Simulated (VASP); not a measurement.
# TaO3 (Pm-3m) in VASP: single point with r2SCAN

Aim: the single point of TaO3 with r2SCAN.

Everything below comes from runs of VASP 6.6.1. Logs are shortened: lines on timing, memory, paths and dates and some standing lists are left out, and cuts for length are marked.

## 1. The cell of the first run

The structure is cubic, space group Pm-3m (No. 221). Conventional cell: a = 3.960 Å, b = 3.960 Å, c = 3.960 Å, α = 90.00°, β = 90.00°, γ = 90.00°. Within 2.6 Å of Ta (site symmetry m-3m) lie 6 O at 1.98 Å. O (site symmetry 4/mmm) has 2 Ta at 1.98 Å within 2.6 Å.

## 2. Single point, r2SCAN

Input file POSCAR:

```
TaO3
1.0
    3.9603440000      0.0000000000      0.0000000000
    0.0000000000      3.9603440000      0.0000000000
    0.0000000000      0.0000000000      3.9603440000
Ta O
1 3
Direct
    0.5000000000      0.5000000000      0.5000000000
    0.0000000000      0.5000000000      0.5000000000
    0.5000000000      0.5000000000      0.0000000000
    0.5000000000      0.0000000000      0.5000000000
```

Input file INCAR.step1:

```
SYSTEM = TaO3
PREC = Accurate ; ENCUT = 660
ISMEAR = 1 ; SIGMA = 0.1
LREAL = .False. ; LASPH = .True.
NELM = 120 ; NBANDS = 22
GGA = PE ; ALGO = Normal
EDIFF = 1E-5 ; LWAVE = .True.
LCHARG = .False. ; GGA_COMPAT = .False.
```

Input file INCAR.step2:

```
SYSTEM = TaO3
PREC = Accurate ; ENCUT = 660
EDIFF = 1E-6 ; ISMEAR = 1
SIGMA = 0.1 ; LREAL = .False.
LASPH = .True. ; NELM = 120
ALGO = Normal ; ISIF = 2
LWAVE = .False. ; LCHARG = .False.
METAGGA = R2SCAN ; LMIXTAU = .True.
NBANDS = 22 ; ISTART = 1
GGA_COMPAT = .False.
```

Input file KPOINTS:

```
regular mesh
0
Gamma
  6 6 6
  0 0 0
```

Potentials or basis: VASP PAW PBE potentials, release 64 (Ta_pv, O).

Run with:

```console
> cat potpaw_PBE.64/Ta_pv/POTCAR potpaw_PBE.64/O/POTCAR > POTCAR
> cp INCAR.step1 INCAR
> mpirun -np 1 vasp_std > vasp.out
> cp INCAR.step2 INCAR
> mpirun -np 1 vasp_std > vasp.out
```

OUTCAR:

```text
SYSTEM = TaO3
   PREC = Accurate
   ENCUT = 660
   EDIFF = 1E-6
   ISMEAR = 1
   LREAL = .False.
   LASPH = .True.
   NELM = 120
   ISIF = 2
   METAGGA = R2SCAN
   ISTART = 1

 ion  position               nearest neighbor table
   1  0.500  0.500  0.500-   2 1.98   3 1.98   4 1.98   3 1.98   4 1.98   2 1.98
   2  0.000  0.500  0.500-   1 1.98   1 1.98
   3  0.500  0.500  0.000-   1 1.98   1 1.98
   4  0.500  0.000  0.500-   1 1.98   1 1.98

  LATTYP: Found a simple cubic cell.
 ALAT       =     3.9603440000

  Lattice vectors:

 A1 = (   3.9603440000,   0.0000000000,   0.0000000000)
 A2 = (   0.0000000000,   3.9603440000,   0.0000000000)
 A3 = (   0.0000000000,   0.0000000000,   3.9603440000)

Analysis of symmetry for initial positions (statically):
=====================================================================
 Subroutine PRICEL returns:
 Original cell was already a primitive cell.

 Routine SETGRP: Setting up the symmetry group for a
 simple cubic supercell.

 Subroutine GETGRP returns: Found 48 space group operations
 (whereof 48 operations were pure point group operations)
 out of a pool of 48 trial point group operations.

The static configuration has the point symmetry O_h .

Analysis of symmetry for dynamics (positions and initial velocities):
=====================================================================
 Subroutine PRICEL returns:
 Original cell was already a primitive cell.

 Routine SETGRP: Setting up the symmetry group for a
 simple cubic supercell.

 Subroutine GETGRP returns: Found 48 space group operations
 (whereof 48 operations were pure point group operations)
 out of a pool of 48 trial point group operations.

The dynamic configuration has the point symmetry O_h .

 Subroutine INISYM returns: Found 48 space group operations
 (whereof 48 operations are pure point group operations),
 and found     1 'primitive' translations

----------------------------------------------------------------------------------------

                                     Primitive cell

  volume of cell :      62.1153

  direct lattice vectors                    reciprocal lattice vectors
     3.960344000  0.000000000  0.000000000     0.252503318  0.000000000  0.000000000
     0.000000000  3.960344000  0.000000000     0.000000000  0.252503318  0.000000000
[... 82 lines left out ...]
   ENCUT  =  660.0 eV  48.51 Ry    6.96 a.u.   8.30  8.30  8.30*2*pi/ulx,y,z
   NELM   =    120;   NELMIN=  2; NELMDL=  0     # of ELM steps
   EDIFF  = 0.1E-05   stopping-criterion for ELM
   LREAL  =      F    real-space projection
   EDIFFG = 0.1E-04   stopping-criterion for IOM
   NSW    =      0    number of steps for IOM
   IBRION =     -1    ionic relax: 0-MD 1-quasi-New 2-CG
   NFREE  =      0    steps in history (QN), initial steepest desc. (CG)
   ISIF   =      2    stress and relaxation
   ISYM   =      2    0-nonsym 1-usesym 2-fastsym
   POTIM  = 0.5000    time-step for ionic-motion
   TEBEG  =    0.0;   TEEND  =   0.0 temperature during run
   PSTRESS=    0.0 pullay stress
   NELECT =      29.0000    total number of electrons
   NUPDOWN=      -1.0000    fix difference up-down
   EMIN   =  10.00;   EMAX   =-10.00  energy-range for DOS
   EFERMI =   0.00;   METHOD = LEGACY
   ISMEAR =     1;   SIGMA  =   0.10  broadening in eV -4-tet -1-fermi 0-gaus
   EFERMI_NEDOS =   21; number of points for ismear=-14 and -15
   IALGO  =     38    algorithm
   IMIX   =      4    mixing-type and parameters
     AMIX     =   0.40;   BMIX     =  1.00
     AMIX_MAG =   1.60;   BMIX_MAG =  1.00
  volume/ion in A,a.u.               =      15.53       104.79
  Fermi-wavevector in a.u.,A,eV,Ry     =   1.270012  2.399975 21.945261  1.612931
  Thomas-Fermi vector in A             =   2.403023
   LORBIT       =      0    0 simple, 1 ext, 2 COOP (PROOUT), +10 PAW based schemes
   METAGGA = R2SCAN    functional components
   LHFCALC =     F    Hartree Fock is set to
   AEXX    =    0.0000 exact exchange contribution
   IVDW    =     0    specifies the selected vdW correction
   LEPSILON=     F    determine dielectric tensor
   LRPA    =     F    only Hartree local field effects (RPA)
 non-spin polarized calculation
 Methfessel and Paxton  Order N= 1 SIGMA  =   0.10
  energy-cutoff  :      660.00
  volume of cell :       62.12
 maximum number of plane-waves:      2440
 NGX is ok and might be reduce to    36
   NGX = 17   NGY = 17   NGZ = 17

 number of electron      29.0000009 magnetization

 Free energy of the ion-electron system (eV)
  ---------------------------------------------------
  ext. energy  EPLUGINS =         0.00000000
  ---------------------------------------------------
  free energy    TOTEN  =       -76.01879517 eV

  energy without entropy =      -76.01634733  energy(sigma->0) =      -76.01797922

 E-fermi :  -1.3167     XC(G=0):  -9.7205

 val. band max:       -1.3385130367   @ k =   0.3333   0.3333   0.1667
 cond. band min:      -1.2797197531   @ k =   0.5000   0.3333   0.3333
 fundamental gap:      0.0587932835
 Fermi energy:        -1.3166695511

 k-point     1 :       0.0000    0.0000    0.0000
  band No.  band energies     occupation
      1     -36.2109      2.00000
      2     -36.2109      2.00000
      3     -36.2109      2.00000
      4     -19.7182      2.00000
      5     -19.0697      2.00000
      6     -19.0697      2.00000
[... 489 lines left out ...]
     21      12.4844      0.00000
     22      12.4844      0.00000

------------------------ aborting loop because EDIFF is reached ----------------------------------------

  FORCE on cell =-STRESS in cart. coord.  units (eV):
  Direction    XX          YY          ZZ          XY          YZ          ZX
  --------------------------------------------------------------------------------------
  -------------------------------------------------------------------------------------
  Total       -1.9636411     -1.9636411     -1.9636411     -0.0000000     -0.0000000     -0.0000000
  in kB      -50.6493600    -50.6493600    -50.6493600     -0.0000000     -0.0000000     -0.0000000
  external PRESSURE =     -50.6493600 kB  Pullay stress =       0.0000000 kB

 VOLUME and BASIS-vectors are now :
 -----------------------------------------------------------------------------
  energy-cutoff  :      660.00
  volume of cell :       62.12
      direct lattice vectors                 reciprocal lattice vectors
     3.960344000  0.000000000  0.000000000     0.252503318  0.000000000  0.000000000
     0.000000000  3.960344000  0.000000000     0.000000000  0.252503318  0.000000000
     0.000000000  0.000000000  3.960344000     0.000000000  0.000000000  0.252503318

 POSITION                                       TOTAL-FORCE (eV/Angst)
 -----------------------------------------------------------------------------------
      1.98017      1.98017      1.98017         0.000000      0.000000      0.000000
      0.00000      1.98017      1.98017         0.000000      0.000000      0.000000
      1.98017      1.98017      0.00000         0.000000      0.000000      0.000000
      1.98017      0.00000      1.98017         0.000000      0.000000      0.000000
 -----------------------------------------------------------------------------------
    total drift:                                0.000000      0.000000      0.000000

  FREE ENERGIE OF THE ION-ELECTRON SYSTEM (eV)
  ---------------------------------------------------
  free  energy   TOTEN  =       -76.0187951715 eV

  energy  without entropy=      -76.0163473287  energy(sigma->0) =      -76.01797922
```

OSZICAR.step1:

```text
N       E                     dE             d eps       ncg     rms          rms(c)
DAV:   1     0.248296774715E+03    0.24830E+03   -0.17966E+04   880   0.149E+03
DAV:   2    -0.279341066402E+02   -0.27623E+03   -0.26769E+03  1176   0.372E+02
DAV:   3    -0.417759730975E+02   -0.13842E+02   -0.13606E+02  1084   0.819E+01
DAV:   4    -0.419205079656E+02   -0.14453E+00   -0.14448E+00  1032   0.944E+00
DAV:   5    -0.419220983642E+02   -0.15904E-02   -0.15903E-02  1106   0.978E-01    0.333E+01
DAV:   6    -0.358817671920E+02    0.60403E+01   -0.23689E+01   952   0.374E+01    0.120E+01
DAV:   7    -0.357773490062E+02    0.10442E+00   -0.89629E-01   970   0.731E+00    0.868E+00
DAV:   8    -0.357473570275E+02    0.29992E-01   -0.23562E-01  1048   0.472E+00    0.277E+00
DAV:   9    -0.357345795252E+02    0.12778E-01   -0.21783E-02   958   0.142E+00    0.298E-01
DAV:  10    -0.357339049954E+02    0.67453E-03   -0.70046E-03  1042   0.622E-01    0.109E-01
DAV:  11    -0.357338720181E+02    0.32977E-04   -0.37382E-04  1008   0.140E-01    0.279E-02
DAV:  12    -0.357338971692E+02   -0.25151E-04   -0.44874E-05   920   0.642E-02    0.250E-02
DAV:  13    -0.357338931009E+02    0.40684E-05   -0.10679E-05   888   0.306E-02
   1 F= -.35733893E+02 E0= -.35732947E+02  d E =-.283730E-02
```

It took 2.1 min on 1 thread of Intel Xeon 8481C, shared host; peak memory 0.23 GiB.

Results:

- Free energy: -76.0188 eV
- Pressure: -5.1 GPa
- Band gap on the k mesh: zero (an odd number of electrons rules out a gap without spin polarisation)

Levels at points of the mesh, in eV from the Fermi level:
| k point | band 13 | band 14 | band 15 | band 16 | band 17 | band 18 |
| --- | --- | --- | --- | --- | --- | --- |
| (0.00, 0.00, 0.00) | -0.53 | -0.53 | -0.53 | 3.38 | 3.38 | 3.38 |
| (0.50, 0.00, 0.00) | -0.92 | -0.57 | -0.57 | 3.45 | 5.98 | 5.98 |
| (0.50, 0.50, 0.00) | -1.29 | -1.29 | 0.30 | 6.02 | 6.02 | 7.45 |
| (0.50, 0.50, 0.50) | 0.31 | 0.31 | 0.31 | 7.48 | 7.48 | 7.48 |

Caveat: the cell stands under tension; the PAW data sets were made with another functional, which shifts forces and pressure a little; spin-orbit coupling is left out, which moves the levels of the heavy elements; an odd number of electrons without spin polarisation forces a metal; a magnetic or distorted state may lie lower.

The gap in the log of VASP goes by the Fermi energy; the results here count the filled bands.